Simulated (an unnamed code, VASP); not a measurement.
# Cross-check of VSe2 between VASP and the unnamed code, part 2 of 3

Aim: how closely do two programs agree when they are given the same cell, functional and k mesh?

VASP 6.6.1 and the unnamed code.

So far. Step 2 (VASP: single point, PBEsol, DFT+U): The run ends at a pressure of 3.49 GPa, with forces up to 0.33 eV/Å.

The database entry behind the starting cell differs from later determinations by our own check (c about 0.5 % long), so it need not match the best structure at ambient conditions.

In doubt: warnings of the run leave room for a lower electronic state (steps 6, 7), so energies may not be the lowest and differences between runs may mislead.

## 3. The unnamed code: single point, PBEsol, DFT+U

Level of this step: the unnamed code beside VASP: Kohn-Sham DFT, plane waves, PBEsol, DFT+U (unnamed code).

The unnamed code runs on its default PAW (the set named soft_2) files.

The same cell, functional, mesh and smearing now go to the unnamed code, which takes its cutoff from its data sets.

The input, input.yaml:

```yaml
crystal:
  lattice:
    - [3.355, 0.0, 0.0]
    - [-1.6775, 2.9055152297, 0.0]
    - [0.0, 0.0, 6.134]
  atoms:
    - { symbol: Se, position: [0.6666666667, 0.3333333333, 0.75] }
    - { symbol: Se, position: [0.3333333333, 0.6666666667, 0.25] }
    - { symbol: V, position: [0.0, 0.0, 0.0], spin: 2.0 }
hamiltonian:
  xc: pbesol
  pseudopotentials: { kind: paw }
  hubbard: { sites: [{ species: V, l: d, u_eff: 3.25 }] }
magnetization:
  spin_polarized: true
kpoints:
  mp_grid: { grid: [8, 8, 4] }
scf:
  occupations: { method: gaussian, width: 0.05 }
  n_extra_bands: 7
output:
  forces: true
  stress: true
  eigenvalues: true
  write_density: true
  write_potential: true
  elf: true
  volumetric_format: npy
```

Started as:

```
$ dft run input.yaml --threads 2 --pin off --max-ram 4608MiB --backend cpu --events-out ev --progress --plain --runs-dir out
```

Numbers of over 12 decimals in the logs are rounded to 6 here.

Log:

```text
Se: projections on atomic orbitals take those of the free atom [Ar] 3d10 4s2 4p4, of charge +0.00 (hamiltonian.pseudopotentials.projection_atoms); the dataset's partial waves leave at most 2.3e-6 of an orbital's norm unspanned inside its sphere
V: projections on atomic orbitals take those of the free atom [Ne] 3s2 3p6 3d3 4s2, of charge +0.00 (hamiltonian.pseudopotentials.projection_atoms); the dataset's partial waves leave at most 5.8e-7 of an orbital's norm unspanned inside its sphere
scf.n_extra_bands = 7 over 23 filled bands (N_el = 45.0): the run solves 30 bands
Engine: dft, aarch64-unknown-linux-gnu
Pseudopotentials: kind: paw
Pseudopotential: Se, paw, valence charge 16, recommended cutoff 420 eV (normal), Se.paw
Pseudopotential: V, paw, valence charge 13, recommended cutoff 420 eV (normal), V.paw
Functional definition: PBEsol
  exchange = pbesol_x
  correlation = pbesol_c
Crystal: 3 atoms, lattice volume = 59.794 Å³
Basis set: ecut = 420 eV, 1185 PW (Γ), exchange–correlation on 48×48×90 points (8 copies of the dense FFT grid, shifted against one another)
Bands: 30, of which v1, the nominal top of the filled ones, is band 23 counted from 1 (22 counted from 0)
Symmetry: 12 space group operations
Space group: P-3m1 (ITA 164), of the structure as read, at distance tolerance 3.9e-5 Å
Magnetic group: BNS 164.85 (UNI 1315), of the structure as read, at distance tolerance 3.9e-5 Å
k-points: 35 of 256
Non-local potential: Se, projectors of the file, l = 0: 2, l = 1: 2, l = 2: 3, l = 3: 1
Non-local potential: V, projectors of the file, l = 0: 3, l = 1: 2, l = 2: 3, l = 3: 1
PAW form: soft (Blöchl's): semilocal exchange-correlation on the pseudo side does not see the compensation charge
PAW frozen core: Se, regenerated for the run's functional, and the local potential with it (the file was generated under x = pbe(κ = 0.804, μ = 0.219515), c = pbe(β = 0.066725))
PAW frozen core: V, regenerated for the run's functional, and the local potential with it (the file was generated under x = pbe(κ = 0.804, μ = 0.219515), c = pbe(β = 0.066725))
PAW one-centre angular grid: Se, 590 points (default); XC on 64 Gauss nodes
PAW one-centre angular grid: V, 590 points (default); XC on 64 Gauss nodes
Initial density: superposition of atomic densities (chi_scale 0.1, normalization cell, long waves kept (reshape's long-wave potential 0.07 eV rms))
Starting moments: Σ|m| = 2 μB on 1 of 3 sites
Initial wavefunctions: pseudopotential atomic-orbital guess
Functional: x = pbesol(κ = 0.804, μ = 0.123457), c = pbesol(β = 0.046)
SCF iter   1: F=—  HF=-13734.681834 eV  |F-HF|=—  |Δ(HF+E_count)|=         —  Δρ=8.87e-2 (↑8.87e-2 ↓5.05e-2)  dr2=2.86e1  dr2_m=3.21e-1  M=2.039 μB ∫|m|=2.964 μB  β_m=1.00  ethr=3.10e-3  ⟨swp⟩=5.8  Hψ=8039  notcnv=0  defer=7
preconditioner: auto → Kerker (q_TF=auto, 2.602 Å⁻¹)  [metal: Δε(μ)=0.006 eV  Ē_g=9.340 eV  σ=0.050 eV  W_gap=0.06  n_scr=22 (ndim 8)  ℏωp=19.8 eV  f_vac=0.018  D(μ)=4.21/eV (n_scr^D=36)]
spin=Collinear: Kerker preconditioning applied to the charge; magnetization (m = ρ↑ − ρ↓) channel mixes plain (no charge-response kernel on spin).
SCF iter   2: F=—  HF=-13733.161880 eV  |F-HF|=—  |Δ(HF+E_count)|=    1.52e0  Δρ=4.19e-2 (↑4.19e-2 ↓2.08e-2)  dr2=2.67e0  dr2_m=2.88e-1  M=1.290 μB ∫|m|=2.556 μB  β_m=0.30  ethr=3.10e-3  ⟨swp⟩=3.0  Hψ=4084  notcnv=0  defer=157
SCF iter   3: F=—  HF=-13732.915806 eV  |F-HF|=—  |Δ(HF+E_count)|=   2.46e-1  Δρ=2.20e-2 (↑2.20e-2 ↓1.76e-2)  dr2=2.29e0  dr2_m=8.85e-2  M=1.340 μB ∫|m|=2.644 μB  β_m=1.00  ethr=3.10e-3  ⟨swp⟩=2.0  Hψ=2570  notcnv=0  defer=163
SCF iter   4: F=—  HF=-13732.493394 eV  |F-HF|=—  |Δ(HF+E_count)|=   4.22e-1  Δρ=6.64e-3 (↑6.25e-3 ↓6.64e-3)  dr2=1.19e-1  dr2_m=3.43e-3  M=1.250 μB ∫|m|=2.606 μB  β_m=0.30  ethr=3.10e-3  ⟨swp⟩=3.0  Hψ=3350  notcnv=0  defer=164
SCF iter   5: F=—  HF=-13732.478939 eV  |F-HF|=—  |Δ(HF+E_count)|=   1.45e-2  Δρ=6.17e-3 (↑6.17e-3 ↓4.63e-3)  dr2=8.59e-2  dr2_m=4.89e-3  M=1.250 μB ∫|m|=2.562 μB  β_m=0.30  ethr=2.64e-4  ⟨swp⟩=2.1  Hψ=2909  notcnv=0  defer=164
Mixer restart at iter 5: flushing history
spin-set hold released at iteration 5 (site moments contracting): the magnetisation degrees of freedom join the quasi-Newton model from the next iteration; the mixer history was flushed
SCF iter   6: F=—  HF=-13732.478161 eV  |F-HF|=—  |Δ(HF+E_count)|=   7.78e-4  Δρ=4.69e-3 (↑4.69e-3 ↓3.78e-3)  dr2=5.84e-2  dr2_m=3.23e-3  M=1.250 μB ∫|m|=2.553 μB  β_m=0.65  ethr=1.91e-4  ⟨swp⟩=2.0  Hψ=2253  notcnv=0  defer=164
SCF iter   7: F=—  HF=-13732.492918 eV  |F-HF|=—  |Δ(HF+E_count)|=   1.48e-2  Δρ=4.86e-3 (↑4.86e-3 ↓1.46e-3)  dr2=1.96e-2  dr2_m=3.63e-3  M=1.250 μB ∫|m|=2.472 μB  β_m=0.82  ethr=1.30e-4  ⟨swp⟩=2.0  Hψ=2901  notcnv=0  defer=166
SCF iter   8: F=—  HF=-13732.517216 eV  |F-HF|=—  |Δ(HF+E_count)|=   2.43e-2  Δρ=6.61e-3 (↑6.61e-3 ↓1.80e-3)  dr2=3.35e-2  dr2_m=5.40e-3  M=1.255 μB ∫|m|=2.463 μB  β_m=0.91  ethr=4.35e-5  ⟨swp⟩=2.0  Hψ=3443  notcnv=0  defer=166
SCF iter   9: F=—  HF=-13732.549889 eV  |F-HF|=—  |Δ(HF+E_count)|=   3.27e-2  Δρ=5.42e-3 (↑5.42e-3 ↓8.07e-4)  dr2=1.22e-2  dr2_m=4.08e-3  M=1.260 μB ∫|m|=2.426 μB  β_m=0.18  ethr=4.35e-5  ⟨swp⟩=2.0  Hψ=3187  notcnv=0  defer=166
[...]
SCF iter  14: F=—  HF=-13732.592278 eV  |F-HF|=—  |Δ(HF+E_count)|=   4.72e-4  Δρ=6.49e-4 (↑6.49e-4 ↓1.77e-4)  dr2=7.98e-5  dr2_m=6.80e-5  M=1.297 μB ∫|m|=2.348 μB  β_m=0.93  ethr=5.76e-7  ⟨swp⟩=2.3  Hψ=3464  notcnv=0  defer=172
SCF iter  15: F=—  HF=-13732.592676 eV  |F-HF|=—  |Δ(HF+E_count)|=   3.97e-4  Δρ=1.74e-4 (↑1.74e-4 ↓7.69e-5)  dr2=8.56e-6  dr2_m=5.95e-6  M=1.299 μB ∫|m|=2.345 μB  β_m=0.97  ethr=1.77e-7  ⟨swp⟩=2.0  Hψ=3575  notcnv=0  defer=172
SCF iter  16: F=—  HF=-13732.592700 eV  |F-HF|=—  |Δ(HF+E_count)|=   2.47e-5  Δρ=2.17e-5 (↑2.17e-5 ↓1.47e-5)  dr2=6.15e-7  dr2_m=1.17e-7  M=1.300 μB ∫|m|=2.343 μB  β_m=0.98  ethr=1.90e-8  ⟨swp⟩=2.0  Hψ=3493  notcnv=0  defer=172
SCF iter  17: F=—  HF=-13732.592700 eV  |F-HF|=—  |Δ(HF+E_count)|=   8.46e-8  Δρ=2.12e-5 (↑2.12e-5 ↓3.79e-6)  dr2=3.99e-7  dr2_m=6.34e-8  M=1.300 μB ∫|m|=2.343 μB  β_m=0.99  ethr=1.37e-9  ⟨swp⟩=2.0  Hψ=3445  notcnv=0  defer=172
SCF iter  18: F=-13732.592700 eV  HF=-13732.592700 eV  |F-HF|=6.60e-9  |Δ(HF+E_count)|=   1.16e-7  Δρ=3.40e-6 (↑2.97e-6 ↓3.40e-6)  dr2=1.32e-8  dr2_m=2.81e-9  M=1.300 μB ∫|m|=2.342 μB  ethr=2.22e-10  ⟨swp⟩=11.4  Hψ=14201  notcnv=0
SCF 1 converged in 18 iterations: F = -13732.592700 eV  dr2 = 1.32e-8
  greatest PAW one-centre occupation: 1.000 electrons in one spin orbital (limit 2), on the Se atom at site 1 (counted from 0), in its partial waves of l = 2
Symmetry: 4 space group operations
k-points: 78 of 256
Initial density: read from a saved state, or passed on in memory by an earlier SCF of this step, an earlier step, the calling program or the single point that the run made first
Starting moments: Σ|m| = 2 μB on 1 of 3 sites; this step starts from the density that it was given
Initial wavefunctions: those read from a saved state, or passed on in memory by an earlier step or the calling program
iter 1 solved again at ethr=2.94e-11 eV; its pass at ethr=2.22e-6 eV (dr2=1.32e-8 eV) is discarded
SCF iter   1: F=—  HF=-13732.592700 eV  |F-HF|=—  |Δ(HF+E_count)|=         —  Δρ=3.40e-6 (↑2.97e-6 ↓3.40e-6)  dr2=1.32e-8  dr2_m=2.81e-9  M=1.300 μB ∫|m|=2.342 μB  ethr=2.94e-11  ⟨swp⟩=1.0  Hψ=22281  notcnv=0
preconditioner: auto → Kerker (q_TF=auto, 2.602 Å⁻¹)  [metal: Δε(μ)=0.039 eV  Ē_g=9.748 eV  σ=0.050 eV  W_gap=0.42  n_scr=22 (ndim 8)  ℏωp=19.8 eV  f_vac=0.034  D(μ)=0.86/eV (n_scr^D=2)]
spin=Collinear: Kerker preconditioning applied to the charge; magnetization (m = ρ↑ − ρ↓) channel mixes plain (no charge-response kernel on spin).
SCF iter   2: F=—  HF=-13732.584852 eV  |F-HF|=—  |Δ(HF+E_count)|=   7.85e-3  Δρ=2.65e-3 (↑2.65e-3 ↓1.03e-3)  dr2=7.73e-3  dr2_m=4.63e-4  M=1.282 μB ∫|m|=2.329 μB  ethr=2.22e-6  ⟨swp⟩=1.3  Hψ=19814  notcnv=0
SCF iter   3: F=—  HF=-13732.592561 eV  |F-HF|=—  |Δ(HF+E_count)|=   7.71e-3  Δρ=2.20e-4 (↑2.20e-4 ↓9.44e-5)  dr2=4.61e-5  dr2_m=5.97e-6  M=1.299 μB ∫|m|=2.342 μB  ethr=2.22e-6  ⟨swp⟩=1.0  Hψ=10611  notcnv=0
SCF iter   4: F=—  HF=-13732.592700 eV  |F-HF|=—  |Δ(HF+E_count)|=   1.39e-4  Δρ=7.41e-6 (↑7.41e-6 ↓4.79e-6)  dr2=1.60e-7  dr2_m=2.92e-9  M=1.300 μB ∫|m|=2.342 μB  ethr=1.86e-7  ⟨swp⟩=1.0  Hψ=10144  notcnv=0
an SCF along what the orbitals of the run's state read of its open shells (or to have them read: on a GPU, or by another smearing), with 8 of the crystal's symmetry operations given up (78 k-points in place of 35), reached no lower state that the run goes on to. This is no proof of a minimum
SCF converged after 18 iterations
Magnetization: 1.2997 μB (23.1498 up, 21.8502 down)
Absolute magnetization: 2.3173 μB (∫|ρ↑−ρ↓|, with the PAW one-centre terms)
Spin contamination: 0.2837 ħ² per cell (⟨S²⟩ above its minimum at these occupations)
Per-site moments (μB) at R_I (Å): [(-0.182463, 1.019103), (-0.182463, 1.019103), (1.560556, 1.019103)]
Free energy (F): -13732.592700 eV
Harris-Foulkes:  -13732.592700 eV  (|F-HF|=6.60e-9)
Internal energy: -13732.591630 eV  (E = F + TS)
E sigma→0 (E₀):  -13732.592165 eV
Entropy (-TS):   -0.001070 eV (-0.357 meV/atom)
Fermi energy:    10.351047 eV
--- Per-component energies (eV) ---
  E_band       = -918.378504
  E_kinetic    = 574.884172
  E_local      = -6065.219800  (includes V_loc(G=0)·N_el)
  E_nonlocal   = -1227.811520
  E_hartree    = 2962.427410
  E_xc         = -336.976712
  E_vxc        = -362.076799  (∫ρ·V_xc dr)
  E_hubbard    = 2.683994  (on-site DFT+U / exact-exchange correction)
  E_vhub       = -0.783617  (the Hubbard potential's part of the band-sum identity)
  E_paw        = -4822.700225  (= ΣΔE_a)
  E_vpaw       = 237.773149  (= ΣTr[D̂ρ^β])
  E_aug_tail   = -0.000852  (compensation charges beyond the density's cutoff)
  E_ewald      = -4822.044678
  E_core_change = 2.166580  (= ΣΔE_core)
  E_smearing   = -0.001070  (= −TS)
  E_closure    = 0.000000  (closes the sum)
  Σ components = -13732.592700   (vs F -13732.592700, Δ=0.00e0)
--- Forces (eV/Å), atoms counted from 1 ---
  atom   1  Se    -0.00000000    -0.00000000    -0.58114186
  atom   2  Se     0.00000000     0.00000000     0.58114186
  atom   3  V     -0.00000000     0.00000000     0.00000000
  max |Σ_I F_I| component: 1.11e-16 eV/Å
--- Stress (GPa, compression-positive) ---
        5.511457      -0.000000       0.000000
        0.000000       5.511457       0.000000
       -0.000000       0.000000       3.912884
  P = ⅓ Tr σ = 4.9786 GPa (49.786 kbar)
--- Band table (eV; the first three rows and the last of 70) ---
  k-point 0 ↑: bands = [... 19 lower, 8.9031, 8.9031, 10.4893, 10.7351, 11.6577, 11.6577, 13.9724, 13.9724, ... 3 higher]
  k-point 1 ↑: bands = [... 19 lower, 8.9009, 8.9009, 9.0530, 11.2922, 11.5745, 11.5745, 14.0953, 14.0953, ... 3 higher]
  k-point 2 ↑: bands = [... 19 lower, 8.0064, 8.8988, 8.8988, 11.4241, 11.4970, 11.4970, 14.2146, 14.2146, ... 3 higher]
  k-point 34 ↓: bands = [... 19 lower, 7.2691, 8.3603, 8.6092, 12.8000, 13.5981, 13.8273, 14.0557, 14.7896, ... 3 higher]
Occupation matrices written to <dir>
```

Elapsed: 37 s, on 2 threads of Arm Neoverse V2, shared host; peak memory 0.95 GiB.

The run ends at a pressure of 4.98 GPa, with forces up to 0.58 eV/Å.

## 4. Differences

Known differences besides the PAW data sets themselves: U acts on the PAW sphere in VASP and on atomic orbitals in the unnamed code, so only states and trends compare; the data sets hold 45 valence electrons in the unnamed code (default PAW (the set named soft_2) files) and 25 in VASP; the cutoff is 420 eV in the unnamed code and 400 eV in VASP; the unnamed code makes its cores anew for this functional, VASP keeps those of its PBE data sets; site moments are counted in spheres of each program's own size. Total energies have different zeros and are not compared.

The two programs side by side:

| quantity | unnamed code | VASP | difference |
| --- | --- | --- | --- |
| pressure (GPa) | 4.98 | 3.49 | +1.49 |
| total moment (μB) | 1.30 | 1.06 | +0.24 |
| moment on V3 (μB) | 1.56 | 1.31 | +0.25 |
| moment on Se1 (μB) | -0.18 | -0.14 | -0.04 |
| moment on Se2 (μB) | -0.18 | -0.14 | -0.04 |

Forces (eV/Å; atoms numbered as in POSCAR):

| atom | unnamed code x, y, z | VASP x, y, z |
| --- | --- | --- |
| Se1 | 0.000, 0.000, -0.581 | 0.000, 0.000, -0.328 |
| Se2 | 0.000, 0.000, 0.581 | 0.000, 0.000, 0.328 |
| V3 | 0.000, 0.000, 0.000 | 0.000, 0.000, 0.000 |

The forces differ by 119 meV/Å r.m.s., which is 77.2 % of the r.m.s. force of 0.15 eV/Å (both taken over all components). By their total or site moments the two runs ended in different magnetic states; the other differences may follow from that, so they don't measure the programs' precision.

## 5. Looking for the cause

The difference is large enough to ask for its cause, so further runs change the set-up of one program at a time, as the table lists.

| run | difference in moment on V3 (μB) |
| --- | --- |
| as above | 0.25 |
| a start from the moments at which VASP ended, with the unnamed code's search for lower states switched off | 0.25 |
| cores kept as stored, as VASP does, whose cores stay as stored | 0.25 |

Wall times of the further runs, in the table's order: the unnamed code 15 s and the unnamed code 36 s, on 2 threads of Arm Neoverse V2, shared host.

## 6. The unnamed code: relaxation of the atoms, LDA, DFT+U

A relaxation sums small force errors into a geometry.

input.yaml, the sections that differ from step 3:

```yaml
hamiltonian:
  xc: lda
  pseudopotentials: { kind: paw }
  hubbard: { sites: [{ species: V, l: d, u_eff: 3.25 }] }
kpoints:
  mp_grid: { grid: [12, 12, 6] }
scf:
  occupations: { method: methfessel_paxton, width: 0.15 }
relax:
  f_tol: 0.01
  max_steps: 60
output:
  forces: true
  stress: true
  write_density: true
  write_potential: true
  elf: true
  volumetric_format: npy
# crystal, magnetization: as in step 3
```

Log:

```text
[...]
--- Relaxed structure (4 steps of the walk, 4 accepted, 0 SCFs on fresh bases) ---
  F+E_penalty+E_count = -13625.74024025 eV   max|allowed force component| = 1.856e-3 eV/Å
  atoms:
    - { symbol: Se, position: [0.666667, 0.333333, 0.744730] }
    - { symbol: Se, position: [0.333333, 0.666667, 0.255270] }
    - { symbol: V, position: [0, 0, 0.0] }
[key lines of the parts left out:]
SCF converged after 2 iterations
Magnetization: 1.3730 μB (23.1865 up, 21.8135 down)
Free energy (F): -13625.740240 eV
Fermi energy:    10.223581 eV
P = ⅓ Tr σ = 0.2951 GPa (2.951 kbar)
```

Elapsed: 3.3 min, on 2 threads; peak memory 2.3 GiB; 6.4 min of CPU time.

## 7. VASP: relaxation of the atoms, LDA, DFT+U

The same cell, functional (in two slightly different forms), mesh and smearing now go to VASP, with its own data sets and cutoff.

The input, INCAR:

```
SYSTEM = VSe2
PREC = Accurate
ENCUT = 450
EDIFF = 1E-07
NELM = 100
ISMEAR = 1
SIGMA = 0.15
LREAL = .FALSE.
ALGO = Normal
GGA = CA
NBANDS = 20
ISPIN = 2
MAGMOM = 0 0 2
LDAU = .TRUE.
LDAUTYPE = 2
LDAUL = -1 2
LDAUU = 0 3.25
LDAUJ = 0 0
LDAUPRINT = 1
LASPH = .TRUE.
LMAXMIX = 4
LORBIT = 11
LWAVE = .FALSE.
LCHARG = .FALSE.
KPAR = 2
IBRION = 2
NSW = 50
ISIF = 2
EDIFFG = -0.002
```

The input, POSCAR:

```
VSe2
1.0
    3.3550000000      0.0000000000      0.0000000000
   -1.6775000000      2.9055152297      0.0000000000
    0.0000000000      0.0000000000      6.1340000000
Se V
2 1
Direct
    0.6666666667      0.3333333333      0.7500000000
    0.3333333333      0.6666666667      0.2500000000
    0.0000000000      0.0000000000      0.0000000000
```

The input, KPOINTS:

```
Automatic mesh
0
Gamma
12 12 6
0 0 0
```

PAW data sets: Se and V_sv (LDA family, release 64).

Started as:

```
$ mpirun -np 2 vasp_std
```

Log:

```text
[banner, memory and clock lines left out]
running    2 mpi-ranks, on    1 nodes
[...]
LDA part: xc-table for (Slater(with rela. corr.)+CA(PZ))
 , standard interpolation
 POSCAR, INCAR and KPOINTS ok, starting setup
[...]
entering main loop
       N       E                     dE             d eps       ncg     rms          rms(c)
DAV:   1     0.185913033696E+03    0.18591E+03   -0.11071E+04  8136   0.106E+03
DAV:   2    -0.974618069974E+01   -0.19566E+03   -0.18994E+03  8724   0.307E+02
DAV:   3    -0.199761200101E+02   -0.10230E+02   -0.10093E+02  9496   0.688E+01
DAV:   4    -0.201005005846E+02   -0.12438E+00   -0.12429E+00  9168   0.797E+00
[...]
DAV:  18    -0.171784461543E+02   -0.12729E-04   -0.26056E-04  9880   0.462E-02    0.123E-02
DAV:  19    -0.171784484252E+02   -0.22709E-05   -0.10270E-05  9412   0.199E-02    0.459E-03
DAV:  20    -0.171784484001E+02    0.25093E-07   -0.51148E-07  8420   0.598E-03
   1 F= -.17178448E+02 E0= -.17179638E+02  d E =-.171784E+02  mag=     1.0345
[...]
DAV:   8    -0.171791426716E+02   -0.62570E-07   -0.23306E-07  4428   0.221E-03
   2 F= -.17179143E+02 E0= -.17180274E+02  d E =-.694271E-03  mag=     1.0418
 trial-energy change:   -0.000694  1 .order   -0.000696   -0.000977   -0.000415
 step:   1.7609(harm=  1.7366)  dis= 0.00855  next Energy=   -17.179300 (dE=-0.851E-03)
[...]
N       E                     dE             d eps       ncg     rms          rms(c)
DAV:   1    -0.171792115413E+02   -0.68932E-04   -0.21279E-02  8108   0.630E-01    0.745E-02
DAV:   2    -0.171793111385E+02   -0.99597E-04   -0.11899E-03  9056   0.205E-01    0.799E-02
DAV:   3    -0.171792934091E+02    0.17729E-04   -0.14580E-04  8936   0.903E-02    0.368E-02
DAV:   4    -0.171792960758E+02   -0.26667E-05   -0.26149E-05  9024   0.247E-02    0.251E-02
DAV:   5    -0.171792961426E+02   -0.66767E-07   -0.14591E-05  9128   0.249E-02    0.519E-03
DAV:   6    -0.171792962975E+02   -0.15490E-06   -0.61468E-07  8436   0.460E-03    0.289E-03
DAV:   7    -0.171792965041E+02   -0.20662E-06   -0.11145E-06  7004   0.427E-03    0.143E-03
DAV:   8    -0.171792965580E+02   -0.53933E-07   -0.21503E-07  4316   0.203E-03
   3 F= -.17179297E+02 E0= -.17180387E+02  d E =-.848158E-03  mag=     1.0476
[...]
reached required accuracy - stopping structural energy minimisation
```

Hardware: 2 MPI ranks of Intel Xeon Platinum 8375C at 2.90GHz (Ice Lake), shared host.

Parts of OUTCAR (step 7):

```text
  Total        0.1927477      0.1927477     -0.5255992     -0.0000000      0.0000000      0.0000000
  in kB        5.1646445      5.1646445    -14.0833462     -0.0000000      0.0000000      0.0000000
  external PRESSURE =      -1.2513524 kB  Pullay stress =       0.0000000 kB

 POSITION                                       TOTAL-FORCE (eV/Angst)
 -----------------------------------------------------------------------------------
      1.67750      0.96851      4.59195         0.000000      0.000000      0.000849
     -0.00000      1.93701      1.54205        -0.000000      0.000000     -0.000849
      0.00000      0.00000      0.00000        -0.000000      0.000000      0.000000
 -----------------------------------------------------------------------------------
    total drift:                               -0.000000     -0.000000      0.000000

  FREE ENERGIE OF THE ION-ELECTRON SYSTEM (eV)
  ---------------------------------------------------
  free  energy   TOTEN  =       -17.1792965580 eV

  energy  without entropy=      -17.1825672517  energy(sigma->0) =      -17.18038679

 reached required accuracy - stopping structural energy minimisation

 magnetization (x)
# of ion       s       p       d       tot
------------------------------------------
    1       -0.002  -0.111   0.006  -0.107
    2       -0.002  -0.111   0.006  -0.107
    3        0.014   0.004   1.209   1.226
--------------------------------------------------
tot          0.010  -0.218   1.220   1.012

[... 3 further parts left out ...]
[key lines of the parts left out:]
E-fermi :   5.6658
```

The run keeps the 12 symmetry operations of its start, so it cannot find a distortion of lower symmetry.

[end of part 2 of 3]

[Lines on the potential files, build, host, timing and source positions are cut from VASP's logs without a mark.]

[Logs are printed without paths, hosts, clocks, repeated set-up lines and the standing remarks that a program may print on its own settings, such as how far it seeks lower states.]

[Hosts, paths, dates, database ids (printed as entryN), source tags and the programs' standing remarks are cut or masked in the printed files.]
